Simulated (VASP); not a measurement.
**Lattice of CuO (Tenorite) across functionals and dispersion corrections**

Aim: relax CuO (Tenorite) at several levels and hold each cell against experiment. The levels: LDA, PBEsol, PBE, r2SCAN, PBE + D3(BJ), r2SCAN + rVV10, PBE + TS and PBE + D4. LASPH is on for some levels and off for others; the table marks which. The start is a cell from a database of measured crystal structures.

Main program and level: VASP 6.6.1; LDA, no spin polarisation; plane waves and PAW (Cu, O), in the first sound run; inputs show where later runs differ.

## Step 1: The structure

Before any relaxation, the start is as follows. Symmetry: C2/c, No. 15, monoclinic system. Conventional cell: a = 4.684 Å, b = 3.423 Å, c = 5.129 Å, α = 90.00°, β = 99.54°, γ = 90.00°. Nearest to Cu lie 4 O at 1.95 to 1.96 Å. Nearest to O lie 4 Cu at 1.95 to 1.96 Å. Farther neighbours and most contacts between anions are not listed.

Structure file:

```
Cu O
1.0
     2.34185   -1.71130    0.00000
     2.34185    1.71130    0.00000
    -0.85003    0.00000    5.05787
Cu O
2 2
Cartesian
  1.1709 0.8557 0.0000
  0.7459 -0.8557 2.5289
  2.1293 -0.2793 1.2645
  1.7043 0.2793 3.7934
```

## Step 2: Relaxation with LDA

The start need not lie at this functional's minimum. ISIF = 3 frees volume, shape and positions, and EDIFFG sets the threshold on forces and stress at which the search stops. LDA, the lowest rung, knows the local density alone.

INCAR

```
SYSTEM = CuO
PREC = Accurate
ENCUT = 560
EDIFF = 1E-06
NELM = 100
ISMEAR = -1
SIGMA = 0.05
LREAL = .FALSE.
ALGO = Normal
GGA = CA
NBANDS = 23
LORBIT = 11
LWAVE = .FALSE.
LCHARG = .FALSE.
KPAR = 4
IBRION = 2
NSW = 60
ISIF = 3
EDIFFG = -0.01
```

POSCAR

```
CuO
1.0
    2.3418500000     -1.7113000000      0.0000000000
    2.3418500000      1.7113000000      0.0000000000
   -0.8500274268      0.0000000000      5.0578693947
Cu O
2 2
Direct
    0.0000000000      0.5000000000      0.0000000000
    0.5000000000      0.0000000000      0.5000000000
    0.5816000000      0.4184000000      0.2500000000
    0.4184000000      0.5816000000      0.7500000000
```

KPOINTS

```
Automatic mesh
0
Gamma
8 8 5
0 0 0
```

PAW data sets: Cu and O (PBE family, release 64).

Started as:

```sh
> mpirun -np 4 vasp_std
```

Numbers of over 12 decimals in the logs are rounded to 6 here.

The program printed:

```text
[banner, memory and clock lines left out]
running    4 mpi-ranks, on    1 nodes
 distrk:  each k-point on    1 cores,    4 groups
 distr:  one band on    1 cores,    1 groups

 POSCAR found type information on POSCAR CuO
 POSCAR found :  2 types and       4 ions
|                                                                             |
|               ----> ADVICE to this user running VASP <----                  |
|                                                                             |
|     You enforced a specific xc type in the INCAR file but a different       |
|     [... a line on the potential file left out ...]
|     I HOPE YOU KNOW WHAT YOU ARE DOING!                                     |
|                                                                             |

 LDA part: xc-table for (Slater(with rela. corr.)+CA(PZ))
 , standard interpolation
 POSCAR, INCAR and KPOINTS ok, starting setup
 FFT: planning ... GRIDC
 FFT: planning ... GRID_SOFT
 FFT: planning ... GRID
 WAVECAR not read
 entering main loop
       N       E                     dE             d eps       ncg     rms          rms(c)
DAV:   1     0.300496372954E+03    0.30050E+03   -0.17613E+04  4518   0.248E+03
DAV:   2     0.101815624814E+02   -0.29031E+03   -0.27093E+03  4383   0.427E+02
DAV:   3    -0.280632070823E+02   -0.38245E+02   -0.36165E+02  5664   0.173E+02
DAV:   4    -0.293581054759E+02   -0.12949E+01   -0.12905E+01  5115   0.336E+01
DAV:   5    -0.293800029382E+02   -0.21897E-01   -0.21892E-01  5621   0.381E+00    0.177E+01
DAV:   6    -0.271110022186E+02    0.22690E+01   -0.47100E+01  6213   0.176E+02    0.138E+01
DAV:   7    -0.231691604105E+02    0.39418E+01   -0.11540E+01  5125   0.128E+02    0.263E+00
DAV:   8    -0.233093347785E+02   -0.14017E+00   -0.20321E+00  4481   0.102E+01    0.169E+00
DAV:   9    -0.232581902361E+02    0.51145E-01   -0.77770E-02  6866   0.664E+00    0.457E-01
DAV:  10    -0.232551163448E+02    0.30739E-02   -0.14782E-02  5818   0.154E+00    0.386E-01
DAV:  11    -0.232532011020E+02    0.19152E-02   -0.68429E-03  6525   0.770E-01    0.783E-02
DAV:  12    -0.232532253837E+02   -0.24282E-04   -0.44573E-04  5949   0.294E-01    0.576E-02
DAV:  13    -0.232531849773E+02    0.40406E-04   -0.13041E-04  6886   0.128E-01    0.407E-03
DAV:  14    -0.232531854234E+02   -0.44611E-06   -0.80473E-06  4537   0.291E-02
   1 F= -.23253185E+02 E0= -.23244387E+02  d E =-.232532E+02
 curvature:   0.00 expect dE= 0.000E+00 dE for cont linesearch  0.000E+00
 trial: gam= 0.00000 g(F)=  0.173E-01 g(S)=  0.180E+00 ort = 0.000E+00 (trialstep = 0.100E+01)
 search vector abs. value=  0.197E+00
 bond charge predicted
       N       E                     dE             d eps       ncg     rms          rms(c)
DAV:   1    -0.260444144581E+02   -0.27912E+01   -0.51507E+01  5649   0.139E+02    0.133E+01
DAV:   2    -0.240915057718E+02    0.19529E+01   -0.16704E+01  5504   0.111E+02    0.528E+00
DAV:   3    -0.234008033999E+02    0.69070E+00   -0.29067E+00  5412   0.710E+01    0.295E+00
DAV:   4    -0.233122999407E+02    0.88503E-01   -0.41601E-01  6801   0.120E+01    0.136E+00
DAV:   5    -0.232851484069E+02    0.27152E-01   -0.11647E-01  7286   0.708E+00    0.691E-01
DAV:   6    -0.232765077016E+02    0.86407E-02   -0.22459E-02  6904   0.240E+00    0.140E-01
DAV:   7    -0.232765477898E+02   -0.40088E-04   -0.38707E-03  4842   0.543E-01    0.355E-02
DAV:   8    -0.232765631106E+02   -0.15321E-04   -0.17761E-04  7022   0.197E-01    0.238E-02
DAV:   9    -0.232765558995E+02    0.72111E-05   -0.14258E-05  6031   0.491E-02    0.133E-02
DAV:  10    -0.232765536796E+02    0.22199E-05   -0.10785E-05  6147   0.290E-02    0.106E-03
DAV:  11    -0.232765536929E+02   -0.13258E-07   -0.32975E-07  2307   0.738E-03
   2 F= -.23276554E+02 E0= -.23268057E+02  d E =-.233683E-01
[... from here on, the cycles between the ionic steps are left out ...]
   3 F= -.23311740E+02 E0= -.23303139E+02  d E =-.585547E-01
   4 F= -.23318647E+02 E0= -.23310084E+02  d E =-.690674E-02
   5 F= -.23327713E+02 E0= -.23319211E+02  d E =-.159733E-01
   6 F= -.23333675E+02 E0= -.23325180E+02  d E =-.596155E-02
   7 F= -.23348625E+02 E0= -.23340017E+02  d E =-.209120E-01
   8 F= -.23366866E+02 E0= -.23357721E+02  d E =-.391527E-01
   9 F= -.23370483E+02 E0= -.23361256E+02  d E =-.427694E-01
  10 F= -.23373856E+02 E0= -.23364649E+02  d E =-.337273E-02
  11 F= -.23382739E+02 E0= -.23373650E+02  d E =-.122567E-01
  12 F= -.23394447E+02 E0= -.23385700E+02  d E =-.239645E-01
  13 F= -.23390875E+02 E0= -.23382580E+02  d E =-.203919E-01
  14 F= -.23397646E+02 E0= -.23389106E+02  d E =-.271629E-01
  15 F= -.23399804E+02 E0= -.23391209E+02  d E =-.215835E-02
  16 F= -.23402872E+02 E0= -.23394153E+02  d E =-.522627E-02
  17 F= -.23402831E+02 E0= -.23393850E+02  d E =-.518483E-02
  18 F= -.23403887E+02 E0= -.23395041E+02  d E =-.624142E-02
  19 F= -.23405531E+02 E0= -.23396592E+02  d E =-.164432E-02
  20 F= -.23405561E+02 E0= -.23396462E+02  d E =-.167366E-02
  21 F= -.23405964E+02 E0= -.23396936E+02  d E =-.207665E-02
  22 F= -.23405963E+02 E0= -.23396946E+02  d E =-.207575E-02
  23 F= -.23405964E+02 E0= -.23396945E+02  d E =-.207726E-02
  24 F= -.23406358E+02 E0= -.23397326E+02  d E =-.393771E-03
  25 F= -.23407267E+02 E0= -.23398195E+02  d E =-.130288E-02
  26 F= -.23407855E+02 E0= -.23398703E+02  d E =-.189101E-02
  27 F= -.23408099E+02 E0= -.23398940E+02  d E =-.243310E-03
  28 F= -.23408750E+02 E0= -.23399572E+02  d E =-.894479E-03
  29 F= -.23409694E+02 E0= -.23400478E+02  d E =-.183851E-02
  30 F= -.23410007E+02 E0= -.23400723E+02  d E =-.215179E-02
  31 F= -.23410122E+02 E0= -.23400863E+02  d E =-.226696E-02
  32 F= -.23411157E+02 E0= -.23401903E+02  d E =-.103490E-02
  33 F= -.23413595E+02 E0= -.23404359E+02  d E =-.347229E-02
  34 F= -.23415772E+02 E0= -.23406609E+02  d E =-.564949E-02
  35 F= -.23415813E+02 E0= -.23406663E+02  d E =-.569100E-02
  36 F= -.23416201E+02 E0= -.23407088E+02  d E =-.388073E-03
  37 F= -.23416200E+02 E0= -.23407085E+02  d E =-.386490E-03
  38 F= -.23416201E+02 E0= -.23407087E+02  d E =-.387601E-03
 curvature:  -0.81 expect dE=-0.300E-03 dE for cont linesearch -0.274E-06
 trial: gam= 0.41672 g(F)=  0.391E-04 g(S)=  0.332E-03 ort = 0.327E-04 (trialstep = 0.969E+00)
 search vector abs. value=  0.945E-03
 bond charge predicted
       N       E                     dE             d eps       ncg     rms          rms(c)
DAV:   1    -0.234186513508E+02   -0.24496E-02   -0.10315E-01  6320   0.315E+00    0.349E-01
DAV:   2    -0.234171193670E+02    0.15320E-02   -0.42988E-03  5980   0.177E+00    0.189E-01
DAV:   3    -0.234166082137E+02    0.51115E-03   -0.13024E-03  5965   0.127E+00    0.120E-01
DAV:   4    -0.234163431176E+02    0.26510E-03   -0.52421E-04  6170   0.698E-01    0.151E-02
DAV:   5    -0.234163480812E+02   -0.49636E-05   -0.10052E-04  5374   0.104E-01    0.869E-03
DAV:   6    -0.234163472498E+02    0.83137E-06   -0.26863E-06  4355   0.416E-02
  39 F= -.23416347E+02 E0= -.23407262E+02  d E =-.146303E-03
 trial-energy change:   -0.000146  1 .order   -0.000173   -0.000373    0.000027
 step:   0.8670(harm=  0.9034)  dis= 0.00088  next Energy=   -23.416349 (dE=-0.148E-03)
 reached required accuracy - stopping structural energy minimisation
```

Run time: 2.9 min. Hardware: 4 MPI ranks of Intel Xeon 6975P-C (Granite Rapids), shared host; peak memory 0.86 GiB.

The logs omit lines about the potential files and the build; timing stands in the text.

From OUTCAR (step 2):

```text
ion  position               nearest neighbor table
   1  0.000  0.500  0.000-   3 1.95   4 1.95   4 1.96   3 1.96
   2  0.500  0.000  0.500-   4 1.95   3 1.95   4 1.96   3 1.96
   3  0.582  0.418  0.250-   2 1.95   1 1.95   2 1.96   1 1.96
   4  0.418  0.582  0.750-   1 1.95   2 1.95   2 1.96   1 1.96

  LATTYP: Found a base centered monoclinic cell.
 ALAT       =     4.6837000000
 B/A-ratio  =     0.7307470589
 C/A-ratio  =     1.0950317057
 COS(beta)  =    -0.1657361228

 Subroutine GETGRP returns: Found  4 space group operations
 (whereof  2 operations were pure point group operations)

The static configuration has the point symmetry S_2 .
 The point group associated with its full space group is C_2h.

 Found     93 irreducible k-points:

   k-points           NKPTS =     93   k-points in BZ     NKDIM =     93   number of bands    NBANDS=     23

   dimension x,y,z NGX =    24 NGY =   24 NGZ =   40
   dimension x,y,z NGXF=    48 NGYF=   48 NGZF=   80

   ENCUT  =  560.0 eV  41.16 Ry    6.42 a.u.   5.60  5.60  9.90*2*pi/ulx,y,z

   NELECT =      34.0000    total number of electrons

 k-points in reciprocal lattice and weights: Automatic mesh
   0.00000000  0.00000000  0.00000000       0.003
   0.12500000 -0.00000000  0.00000000       0.013
   0.25000000 -0.00000000  0.00000000       0.013
   0.37500000 -0.00000000  0.00000000       0.013
   0.50000000 -0.00000000  0.00000000       0.006
   0.12500000  0.12500000 -0.00000000       0.006
   0.25000000  0.12500000  0.00000000       0.013
   0.37500000  0.12500000  0.00000000       0.013
   0.50000000  0.12500000  0.00000000       0.013
[...]
-0.12500000 -0.25000000  0.40000000       0.013
  -0.12500000 -0.12500000  0.40000000       0.006

 average (electrostatic) potential at core
       1 -65.5656       2 -65.5656       3 -70.5017       4 -70.5017

 E-fermi :   5.3877

 k-point     1 :       0.0000    0.0000    0.0000
  band No.  band energies     occupation
    ...
     12       2.7361      2.00000
     13       2.8010      2.00000
     14       2.8039      2.00000
     15       2.8857      2.00000
     16       3.3150      2.00000
     17       6.0163      0.00001
     18       6.2111      0.00000
     19       7.0515      0.00000
     20      11.5678      0.00000
     21      12.9471      0.00000
    ...

 k-point     2 :       0.1250   -0.0000    0.0000
  band No.  band energies     occupation
    ...
     12       2.7614      2.00000
     13       2.7862      2.00000
     14       3.0012      2.00000
     15       3.0400      2.00000
     16       3.3635      2.00000
     17       5.8251      0.00032
     18       6.1122      0.00000
     19       7.5546      0.00000
     20      12.1569      0.00000
     21      12.4555      0.00000
    ...

 k-point     3 :       0.2500   -0.0000    0.0000
  band No.  band energies     occupation
    ...
     12       2.6898      2.00000
     13       2.7585      2.00000
     14       3.2577      2.00000
     15       3.3337      2.00000
     16       3.4351      2.00000
     17       5.5514      0.07298
     18       6.0058      0.00001
     19       8.6265      0.00000
     20      11.1942      0.00000
     21      13.5320      0.00000
    ...

  Total       -0.0370239      0.0096133     -0.0146907      0.0000000      0.0000000     -0.0206949
  in kB       -1.4422629      0.3744874     -0.5722748      0.0000000      0.0000000     -0.8061678
  external PRESSURE =      -0.5466834 kB  Pullay stress =       0.0000000 kB

  energy-cutoff  :      560.00
  volume of cell :       41.13
      direct lattice vectors                 reciprocal lattice vectors
     2.087470026 -1.939490058  0.157416777     0.238114700 -0.257799723  0.018693696
     2.087470026  1.939490058  0.157416777     0.238114700  0.257799723  0.018693696
    -0.396420166  0.000000000  5.049481279    -0.014846376  0.000000000  0.196874598

 POSITION                                       TOTAL-FORCE (eV/Angst)
 -----------------------------------------------------------------------------------
      1.04374      0.96975      0.07871         0.000000     -0.000000      0.000000
      0.84552     -0.96975      2.60345         0.000000     -0.000000      0.000000
      1.98836     -0.00431      1.41979         0.000000      0.006156      0.000000
      1.79015      0.00431      3.94453        -0.000000     -0.006156     -0.000000
 -----------------------------------------------------------------------------------
    total drift:                                0.000000      0.000000     -0.000000

  FREE ENERGIE OF THE ION-ELECTRON SYSTEM (eV)
  ---------------------------------------------------
  free  energy   TOTEN  =       -23.4163472498 eV

  energy  without entropy=      -23.3981765668  energy(sigma->0) =      -23.40726191

 reached required accuracy - stopping structural energy minimisation

 total charge
# of ion       s       p       d       tot
------------------------------------------
    1        0.427   0.456   9.148  10.031
    2        0.427   0.456   9.148  10.031
    3        1.565   3.390   0.000   4.955
    4        1.565   3.390   0.000   4.955
--------------------------------------------------
tot          3.985   7.692  18.295  29.972

[... 3 further parts left out ...]
```

This run has no spin polarisation, although Cu can carry a moment. The k-mesh is coarse for a metal. The PAW data sets were made with PBE, though LDA sets exist; this is a small mismatch. Oxides and halides of Cu are often magnetic insulators, and a metal at this level, without U or exact exchange, may be an artefact. The run keeps the 4 symmetry operations of its start, so it cannot find a distortion of lower symmetry.

Relaxation path (22 of 39):

| step | energy less that of the first step (eV) | largest force (eV/Å) | pressure (GPa) | volume (Å³) |
| --- | --- | --- | --- | --- |
| 1 | 0.0000 | 0.4232 | -8.42 | 40.54 |
| 3 | -0.0586 | 0.2192 | 0.70 | 38.77 |
| 5 | -0.0745 | 0.0167 | 0.63 | 39.15 |
| 6 | -0.0805 | 0.0008 | 0.05 | 39.34 |
| 8 | -0.1137 | 0.1126 | -3.25 | 40.92 |
| 10 | -0.1207 | 0.1294 | -4.03 | 41.41 |
| 12 | -0.1413 | 0.0937 | -1.99 | 41.42 |
| 14 | -0.1445 | 0.0724 | -1.16 | 41.39 |
| 15 | -0.1466 | 0.0662 | -0.67 | 41.27 |
| 17 | -0.1496 | 0.0229 | 2.01 | 40.52 |
| 19 | -0.1523 | 0.0464 | 0.47 | 40.86 |
| 21 | -0.1528 | 0.0529 | -0.31 | 40.94 |
| 23 | -0.1528 | 0.0522 | -0.19 | 40.94 |
| 25 | -0.1541 | 0.0625 | 0.34 | 40.84 |
| 26 | -0.1547 | 0.0803 | 0.88 | 40.70 |
| 28 | -0.1556 | 0.0830 | 0.70 | 40.77 |
| 30 | -0.1568 | 0.0862 | -0.78 | 41.07 |
| 32 | -0.1580 | 0.0742 | -0.26 | 40.99 |
| 34 | -0.1626 | 0.0246 | 0.36 | 41.02 |
| 35 | -0.1626 | 0.0331 | 0.39 | 41.02 |
| 37 | -0.1630 | 0.0170 | -0.19 | 41.16 |
| 39 | -0.1632 | 0.0062 | -0.05 | 41.13 |

```
     cell as run  before  after   change
           a (Å)   2.900  2.854   -1.6 %
           b (Å)   2.900  2.854   -1.6 %
           c (Å)   5.129  5.065   -1.2 %
           α (°)   97.69  90.13   -7.7 %
           β (°)   97.69  90.13   -7.7 %
           γ (°)   72.31  85.63  +18.4 %
volume (Å³/atom)   10.13  10.28   +1.5 %
```

The atoms that moved most (Å, as changes of fractional coordinates times the final cell):

```csv
atom,dx,dy,dz,length
O4,0.000,-0.312,0.000,0.312
O3,0.000,0.312,0.000,0.312
```

Final coordinates:

```xyz
4
Lattice="2.0875 -1.9395 0.1574 2.0875 1.9395 0.1574 -0.3964 0.0000 5.0495" Properties=species:S:1:pos:R:3 pbc="T T T"
Cu    1.0437    0.9697    0.0787
Cu    0.8455   -0.9697    2.6034
O     1.9884   -0.0043    1.4198
O     1.7902    0.0043    3.9445
```

This step gave:

* electrons: 34
* bands: 23
* irreducible k-points: 93
* symmetry operations: 4
* free energy (TOTEN): -23.42 eV
* energy at zero smearing: -23.41 eV
* Fermi energy: 5.388 eV
* pressure: -0.05467 GPa
* metallic: yes
* SCF cycles over all ionic steps: 285

It ends with a largest force of 0.006 eV/Å and a pressure of -0.05 GPa. The volume lies +1.5 % from that of the database's start. Against its usual tendency, LDA gives a cell larger than the listed one.

(Continued in part 2 of 4.)

[Lines on the potential files, build, host, timing and source positions are cut from VASP's logs without a mark.]

[Logs are printed without paths, hosts, clocks, repeated set-up lines and the standing remarks that a program may print on its own settings, such as how far it seeks lower states.]

[Hosts, paths, dates, database ids (printed as entryN), source tags and the programs' standing remarks are cut or masked in the printed files.]

[A measured line is paired with the nearest computed mode of its activity, which favours agreement.]

[In band tables of VASP the shares of atoms and orbitals are scaled to a sum of 1 inside the atoms' spheres.]
